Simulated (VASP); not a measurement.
# LuH2: zone-centre modes, functional by functional, part 2 of 3

Aim: the vibrations of LuH2 at the zone centre, at several levels of theory. The starting structure is a measured crystal structure from the Crystallography Open Database.

VASP 6.6.1.

Results so far: LDA T2g 1247.7 cm⁻¹; LDA at the measured cell T2g 1161.9 cm⁻¹.

### 4. Modes with PBEsol

Level of this step: PBEsol, 4f electrons in the core; plane waves and PAW (Lu_3, H) (VASP).

PBEsol restores the gradient expansion of exchange and is tuned for the cells of solids. The cell comes from a relaxation at this level, not shown (30.46 Å³).

INCAR reads:

```
SYSTEM = LuH2
PREC = Accurate
ENCUT = 450
EDIFF = 1E-08
NELM = 100
ISMEAR = 1
SIGMA = 0.15
LREAL = .FALSE.
ALGO = Normal
GGA = PS
NBANDS = 11
LORBIT = 11
LWAVE = .FALSE.
LCHARG = .FALSE.
KPAR = 2
IBRION = 8
ISIF = 2
```

POSCAR reads:

```
LuH2
1.0
    0.0000000000      2.4786239870      2.4786239870
    2.4786239870      0.0000000000      2.4786239870
    2.4786239870      2.4786239870      0.0000000000
Lu H
1 2
Direct
    0.0000000000      0.0000000000      0.0000000000
    0.7500000000      0.7500000000      0.7500000000
    0.2500000000      0.2500000000      0.2500000000
```

KPOINTS reads:

```
Automatic mesh
0
Gamma
12 12 12
0 0 0
```

The projector-augmented-wave data sets are Lu_3 and H (PBE family, release 64).

Command:

```console
$ mpirun -np 2 vasp_std
```

The program printed:

```text
[banner, memory and clock lines left out]
running    2 mpi-ranks, on    1 nodes
[...]
[... a notice as in an earlier step ...]

 LDA part: xc-table for (Slater+PW92), standard interpolation
 POSCAR, INCAR and KPOINTS ok, starting setup
[...]
entering main loop
       N       E                     dE             d eps       ncg     rms          rms(c)
DAV:   1     0.147651998815E+02    0.14765E+02   -0.50589E+03  2469   0.962E+02
DAV:   2    -0.134203750104E+02   -0.28186E+02   -0.26945E+02  2528   0.386E+02
DAV:   3    -0.142264344624E+02   -0.80606E+00   -0.80157E+00  2503   0.573E+01
DAV:   4    -0.142317496322E+02   -0.53152E-02   -0.53130E-02  2564   0.193E+00
[...]
DAV:  13    -0.136965259742E+02   -0.53931E-07   -0.13821E-08  1618   0.119E-03    0.276E-03
DAV:  14    -0.136965260005E+02   -0.26218E-07   -0.58155E-09  1104   0.147E-03    0.696E-04
DAV:  15    -0.136965260016E+02   -0.10934E-08   -0.32858E-09  1100   0.960E-04
   1 F= -.13696526E+02 E0= -.13696647E+02  d E =0.362167E-03
[...]
RMM:  10    -0.958643462749E-01   -0.62776E-07   -0.66488E-08  9183   0.444E-04    0.148E-05
RMM:  11    -0.958643700581E-01   -0.23783E-07   -0.53817E-08  9255   0.320E-04    0.435E-06
RMM:  12    -0.958643680419E-01    0.20163E-08   -0.51446E-08  9050   0.298E-04    0.613E-07
 first order change of Fermi-energy   0.96437E-04
 force on displaced ion       1 direction 1 :  -7.495   0.000   0.000
 Linear response progress:
  Degree of freedom:   2/  2
       N       E                     dE             d eps       ncg     rms          rms(c)
RMM:   1    -0.195482563746E-01   -0.19548E-01   -0.32178E-02  7875   0.834E+00
RMM:   2    -0.164660304035E-01    0.30822E-02   -0.40169E-03 13171   0.592E-01    0.196E-01
RMM:   3    -0.168347663933E-01   -0.36874E-03   -0.18362E-04 13254   0.130E-01    0.117E-01
RMM:   4    -0.175767256084E-01   -0.74196E-03   -0.95527E-05 12337   0.110E-01    0.480E-03
[...]
RMM:  10    -0.175840502330E-01   -0.12660E-06   -0.92528E-10 12508   0.159E-04    0.402E-06
RMM:  11    -0.175840365166E-01    0.13716E-07   -0.93925E-10 15544   0.614E-05    0.131E-06
RMM:  12    -0.175840372866E-01   -0.77002E-09   -0.10189E-09 13262   0.559E-05    0.528E-07
 first order change of Fermi-energy  -0.68884E-05
 force on displaced ion       2 direction 1 :  -4.618   0.000   0.000
 Linear response finished
```

Elapsed: 30 s, on 2 MPI ranks of Intel Xeon 6975P-C (Granite Rapids), shared host; peak memory 0.56 GiB.

OUTCAR, selected parts (step 4):

```text
  Total       -0.0012090     -0.0012090     -0.0012090      0.0000000      0.0000000      0.0000000
  in kB       -0.0636044     -0.0636044     -0.0636044      0.0000000      0.0000000      0.0000000
  external PRESSURE =      -0.0636044 kB  Pullay stress =       0.0000000 kB

 POSITION                                       TOTAL-FORCE (eV/Angst)
 -----------------------------------------------------------------------------------
      0.00000      0.00000      0.00000        -0.000000     -0.000000     -0.000000
      3.71794      3.71794      3.71794         0.000000      0.000000      0.000000
      1.23931      1.23931      1.23931         0.000000     -0.000000     -0.000000
 -----------------------------------------------------------------------------------
    total drift:                               -0.000000      0.000000      0.000000

[... 1 part as in an earlier step ...]

[... 1 further part left out ...]
```

With PBEsol the modes are T2g 1222.2, T1u 1014.5 cm⁻¹; the largest shift is -26.2 cm⁻¹, in T1u, from LDA.

### 5. Modes with PBE

PBE, the usual starting point, adds the gradient of the density. The cell comes from a relaxation at this level, not shown (31.53 Å³).

Changes to INCAR since step 4:

```diff
@@ -9,3 +9,3 @@
 ALGO = Normal
-GGA = PS
+GGA = PE
 NBANDS = 11
```

POSCAR reads:

```
LuH2
1.0
    0.0000000000      2.5073456542      2.5073456542
    2.5073456542      0.0000000000      2.5073456542
    2.5073456542      2.5073456542      0.0000000000
Lu H
1 2
Direct
    0.0000000000      0.0000000000      0.0000000000
    0.7500000000      0.7500000000      0.7500000000
    0.2500000000      0.2500000000      0.2500000000
```

KPOINTS is that of step 4.

Command:

```console
$ mpirun -np 2 vasp_std
```

The program printed:

```text
[banner, memory and clock lines left out]
running    2 mpi-ranks, on    1 nodes
[...]
LDA part: xc-table for (Slater+PW92), standard interpolation
 POSCAR, INCAR and KPOINTS ok, starting setup
[...]
entering main loop
       N       E                     dE             d eps       ncg     rms          rms(c)
DAV:   1     0.143152721065E+02    0.14315E+02   -0.50583E+03  2483   0.954E+02
DAV:   2    -0.130832938075E+02   -0.27399E+02   -0.26161E+02  2536   0.372E+02
DAV:   3    -0.138590761468E+02   -0.77578E+00   -0.77173E+00  2509   0.537E+01
DAV:   4    -0.138644035605E+02   -0.53274E-02   -0.53254E-02  2428   0.200E+00
[...]
DAV:  13    -0.132591811062E+02   -0.12595E-06   -0.28022E-08  1876   0.200E-03    0.295E-03
DAV:  14    -0.132591811528E+02   -0.46531E-07   -0.87021E-09  1116   0.180E-03    0.478E-04
DAV:  15    -0.132591811544E+02   -0.16729E-08   -0.38777E-09  1029   0.841E-04
   1 F= -.13259181E+02 E0= -.13259315E+02  d E =0.400694E-03
 Linear response reoptimize wavefunctions to high precision
[...]
RMM:  11    -0.966039923295E-01   -0.16340E-07   -0.20485E-08  8857   0.298E-04    0.251E-06
RMM:  12    -0.966040169727E-01   -0.24643E-07   -0.15599E-08  9045   0.248E-04    0.312E-06
RMM:  13    -0.966040087121E-01    0.82606E-08   -0.61888E-09  8811   0.230E-04    0.809E-07
 first order change of Fermi-energy   0.12051E-03
 force on displaced ion       1 direction 1 :  -6.832   0.000   0.000
 Linear response progress:
  Degree of freedom:   2/  2
       N       E                     dE             d eps       ncg     rms          rms(c)
RMM:   1    -0.197272139403E-01   -0.19727E-01   -0.26912E-02  7967   0.766E+00
RMM:   2    -0.170242522084E-01    0.27030E-02   -0.39625E-03 13153   0.556E-01    0.190E-01
RMM:   3    -0.174824461871E-01   -0.45819E-03   -0.16138E-04 13284   0.127E-01    0.113E-01
RMM:   4    -0.184080622804E-01   -0.92562E-03   -0.97092E-05 12392   0.112E-01    0.535E-03
[...]
RMM:   9    -0.184250795514E-01    0.29890E-06   -0.24800E-09 13740   0.475E-04    0.256E-05
RMM:  10    -0.184252627967E-01   -0.18325E-06   -0.22558E-09 13308   0.161E-04    0.639E-06
RMM:  11    -0.184252604481E-01    0.23485E-08   -0.16506E-10 13769   0.859E-05    0.291E-06
 first order change of Fermi-energy  -0.85771E-05
 force on displaced ion       2 direction 1 :  -4.338  -0.000  -0.000
 Linear response finished
```

The job ended after 61 s (2 MPI ranks; peak memory 0.62 GiB; 2 min of CPU time).

Parts of OUTCAR (step 5):

```text
  Total       -0.0017722     -0.0017722     -0.0017722      0.0000000      0.0000000     -0.0000000
  in kB       -0.0900621     -0.0900621     -0.0900621      0.0000000      0.0000000     -0.0000000
  external PRESSURE =      -0.0900621 kB  Pullay stress =       0.0000000 kB

 POSITION                                       TOTAL-FORCE (eV/Angst)
 -----------------------------------------------------------------------------------
      0.00000      0.00000      0.00000        -0.000000      0.000000     -0.000000
      3.76102      3.76102      3.76102        -0.000000     -0.000000      0.000000
      1.25367      1.25367      1.25367         0.000000      0.000000      0.000000
 -----------------------------------------------------------------------------------
    total drift:                               -0.000000     -0.000000      0.000000

[... 1 part as in an earlier step ...]

[... 1 further part left out ...]
```

With PBE the modes are T2g 1195.8, T1u 969.6 cm⁻¹; the largest shift is -71.1 cm⁻¹, in T1u, from LDA.

### 6. Modes with PBEsol + D3(BJ)

D3 with Becke-Johnson damping keeps a finite attraction at short range. The cell comes from a relaxation at this level, not shown (29.54 Å³).

Changes to INCAR since step 5:

```diff
@@ -9,3 +9,4 @@
 ALGO = Normal
-GGA = PE
+GGA = PS
+IVDW = 12
 NBANDS = 11
@@ -15,3 +16,6 @@
 KPAR = 2
-IBRION = 8
+IBRION = 6
+NFREE = 2
+POTIM = 0.015
+NSW = 1
 ISIF = 2
```

POSCAR reads:

```
LuH2
1.0
    0.0000000000      2.4535266627      2.4535266627
    2.4535266627      0.0000000000      2.4535266627
    2.4535266627      2.4535266627      0.0000000000
Lu H
1 2
Direct
    0.0000000000      0.0000000000      0.0000000000
    0.7500000000      0.7500000000      0.7500000000
    0.2500000000      0.2500000000      0.2500000000
```

KPOINTS is that of step 5.

Command:

```console
$ mpirun -np 2 vasp_std
```

The program printed:

```text
[... set-up lines as in an earlier step ...]
 entering main loop
       N       E                     dE             d eps       ncg     rms          rms(c)
DAV:   1     0.124716673855E+02    0.12472E+02   -0.49752E+03  2475   0.970E+02
DAV:   2    -0.135591280455E+02   -0.26031E+02   -0.24877E+02  2551   0.361E+02
DAV:   3    -0.142190731462E+02   -0.65995E+00   -0.65560E+00  2504   0.476E+01
DAV:   4    -0.142223417789E+02   -0.32686E-02   -0.32674E-02  2434   0.153E+00
[...]
DAV:  13    -0.136857002658E+02   -0.50157E-07   -0.22146E-08  1785   0.126E-03    0.266E-03
DAV:  14    -0.136857002903E+02   -0.24526E-07   -0.69313E-09  1121   0.170E-03    0.631E-04
DAV:  15    -0.136857002921E+02   -0.18398E-08   -0.34539E-09  1047   0.689E-04
   1 F= -.14276906E+02 E0= -.14276999E+02  d E =0.279035E-03
[...]
2 F= -.14275991E+02 E0= -.14276084E+02  d E =0.279334E-03
[...]
3 F= -.14275991E+02 E0= -.14276084E+02  d E =0.279335E-03
[...]
4 F= -.14276349E+02 E0= -.14276444E+02  d E =0.286202E-03
[...]
5 F= -.14276349E+02 E0= -.14276444E+02  d E =0.286203E-03
 Finite differences progress:
  Degree of freedom:   2/  2
  Displacement:        2/  2
  Total:               4/  4
```

Run time: 22 s. Hardware: 2 MPI ranks; peak memory 0.48 GiB; 43 s of CPU time.

From OUTCAR (step 6):

```text
 Edisp (eV)   -0.59121

 Edisp (eV)   -0.59121

  Total      -0.00105    -0.00007    -0.00007     0.00000    -0.06726     0.00000
  in kB      -0.05715    -0.00378    -0.00378     0.00000    -3.64808     0.00000
  external pressure =       -0.02 kB  Pullay stress =        0.00 kB

 POSITION                                       TOTAL-FORCE (eV/Angst)
 -----------------------------------------------------------------------------------
      0.00000      0.00000      0.00000        -0.060984      0.000000      0.000000
      3.66529      3.68029      3.68029         0.074367      0.000000      0.000000
      1.22676      1.22676      1.22676        -0.013383     -0.000000     -0.000000
 -----------------------------------------------------------------------------------
    total drift:                               -0.000016      0.000000      0.000000

  FREE ENERGIE OF THE ION-ELECTRON SYSTEM (eV)
  ---------------------------------------------------
  free  energy   TOTEN  =       -14.2763489193 eV

  energy  without entropy=      -14.2766351226  energy(sigma->0) =      -14.27644432

[... 1 part as in an earlier step ...]

[... 2 further parts left out ...]
[key lines of the parts left out:]
E-fermi :   3.2164
```

The last energy, forces and stress in OUTCAR belong to the last displaced cell, not to that of POSCAR.

With PBEsol + D3(BJ) the modes are T2g 1261.3, T1u 1057.2 cm⁻¹; the largest shift is +16.5 cm⁻¹, in T1u, from LDA.

### 7. Modes with r2SCAN

r2SCAN adds the kinetic-energy density, costs more than a GGA and is run with LASPH. The cell comes from a relaxation at this level, not shown (30.99 Å³).

Changes to INCAR since step 6:

```diff
@@ -9,4 +9,4 @@
 ALGO = Normal
-GGA = PS
-IVDW = 12
+METAGGA = R2SCAN
+LASPH = .TRUE.
 NBANDS = 11
```

POSCAR reads:

```
LuH2
1.0
    0.0000000000      2.4931130413      2.4931130413
    2.4931130413      0.0000000000      2.4931130413
    2.4931130413      2.4931130413      0.0000000000
Lu H
1 2
Direct
    0.0000000000      0.0000000000      0.0000000000
    0.7500000000      0.7500000000      0.7500000000
    0.2500000000      0.2500000000      0.2500000000
```

KPOINTS is that of step 6.

Command:

```console
$ mpirun -np 2 vasp_std
```

The program printed:

```text
[banner, memory and clock lines left out]
running    2 mpi-ranks, on    1 nodes
[...]
[... a notice as in an earlier step ...]

 LDA part: xc-table for (None), standard interpolation
 POSCAR, INCAR and KPOINTS ok, starting setup
[...]
entering main loop
       N       E                     dE             d eps       ncg     rms          rms(c)
DAV:   1    -0.213002564181E+02   -0.21300E+02   -0.50848E+03  2375   0.990E+02
DAV:   2    -0.482467869176E+02   -0.26947E+02   -0.26103E+02  2567   0.382E+02
DAV:   3    -0.489623022387E+02   -0.71552E+00   -0.71288E+00  2511   0.525E+01
DAV:   4    -0.489665676081E+02   -0.42654E-02   -0.42637E-02  2514   0.187E+00
[...]
DAV:  15    -0.473459393361E+02    0.88977E-07   -0.65288E-10  1083   0.820E-04    0.828E-05
DAV:  16    -0.473459393253E+02    0.10824E-07   -0.44177E-10  1056   0.266E-04    0.549E-05
DAV:  17    -0.473459393208E+02    0.44284E-08   -0.13113E-10   966   0.504E-04
   1 F= -.47345939E+02 E0= -.47346037E+02  d E =0.292155E-03
[... from here on, the cycles between the ionic steps are left out ...]
   2 F= -.47345112E+02 E0= -.47345209E+02  d E =0.292407E-03
   3 F= -.47345112E+02 E0= -.47345209E+02  d E =0.292407E-03
   4 F= -.47345427E+02 E0= -.47345527E+02  d E =0.299240E-03
   5 F= -.47345427E+02 E0= -.47345527E+02  d E =0.299239E-03
 Finite differences progress:
  Degree of freedom:   2/  2
  Displacement:        2/  2
  Total:               4/  4
```

It took 1.7 min on 2 MPI ranks; peak memory 0.5 GiB.

From OUTCAR (step 7):

```text
  Total       -0.0130993     -0.0124081     -0.0124081      0.0000000     -0.0498141      0.0000000
  in kB       -0.6771765     -0.6414444     -0.6414444      0.0000000     -2.5751772      0.0000000
  external PRESSURE =      -0.6533551 kB  Pullay stress =       0.0000000 kB

 POSITION                                       TOTAL-FORCE (eV/Angst)
 -----------------------------------------------------------------------------------
      0.00000      0.00000      0.00000        -0.051865     -0.000000     -0.000000
      3.72467      3.73967      3.73967         0.068059      0.000000      0.000000
      1.24656      1.24656      1.24656        -0.016195      0.000000      0.000000
 -----------------------------------------------------------------------------------
    total drift:                                0.002103     -0.000001     -0.000001

  FREE ENERGIE OF THE ION-ELECTRON SYSTEM (eV)
  ---------------------------------------------------
  free  energy   TOTEN  =       -47.3454270196 eV

  energy  without entropy=      -47.3457262585  energy(sigma->0) =      -47.34552677

[... 1 part as in an earlier step ...]

[... 2 further parts left out ...]
[key lines of the parts left out:]
E-fermi :   3.2681
```

With r2SCAN the modes are T2g 1235.9, T1u 975.5 cm⁻¹; the largest shift is -65.2 cm⁻¹, in T1u, from LDA.

(Part 2 of 3 ends here.)

[Lines on the potential files, build, host, timing and source positions are cut from VASP's logs without a mark.]

[Logs are printed without paths, hosts, clocks, repeated set-up lines and the standing remarks that a program may print on its own settings, such as how far it seeks lower states.]

[Hosts, paths, dates, database ids (printed as entryN), source tags and the programs' standing remarks are cut or masked in the printed files.]
